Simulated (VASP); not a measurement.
CeSi2Ru2: single point with PBE

CeSi2Ru2:

```
Ru Si Ce
1.0
     0.00000    4.17882    0.00000
     4.17882    0.00000    0.00000
     2.08941    2.08941   -4.88977
Ru Si Ce
2 2 1
Direct
  0.75000 0.25000 0.50000
  0.25000 0.75000 0.50000
  0.36840 0.36840 0.26320
  0.63160 0.63160 0.73680
  0.00000 0.00000 0.00000
```

| Property | Result |
| --- | --- |
| Program | VASP 6.6.1 |
| Task | single point |
| Functional | PBE |
| Potentials or basis | VASP PAW PBE potentials, release 64 (Ru_pv, Si, Ce) |
| Cutoff | 520 eV |
| k mesh | 5 × 5 × 5 |
| Occupations | fermi-dirac, width 0.1 eV |
| Spin | no spin polarisation |

- Pressure: 0.6 GPa
- Largest force: 0.016 eV/Å
- Band gap on the k mesh: none (metal or under the smearing width)

Forces in eV/Å, atoms in the order of the input:
```
Ru   0.000  0.000  0.000
Ru   0.000  0.000  0.000
Si   0.000  0.000 -0.016
Si   0.000  0.000  0.016
Ce   0.000  0.000  0.000
```

Stress tensor (GPa, compression positive):
```
 1.19  0.00  0.00
 0.00  1.19  0.00
 0.00  0.00 -0.45
```

Levels at points of the mesh, in eV from the Fermi level:
| k point | band 20 | band 21 | band 22 | band 23 | band 24 | band 25 | band 26 | band 27 | band 28 | band 29 |
| --- | --- | --- | --- | --- | --- | --- | --- | --- | --- | --- |
| (0.00, 0.00, 0.00) | -1.28 | -0.53 | -0.53 | -0.53 | -0.48 | -0.09 | 0.18 | 0.18 | 0.47 | 0.60 |

Run time: 110 s on 1 thread of Intel(R) Xeon(R) Platinum 8488C (Sapphire Rapids) (shared host), peak memory 0.23 GiB.

Caveat: without U or exact exchange the f levels are misplaced, which can shift volumes. Spin-orbit coupling is left out, which matters for the levels of Ce.
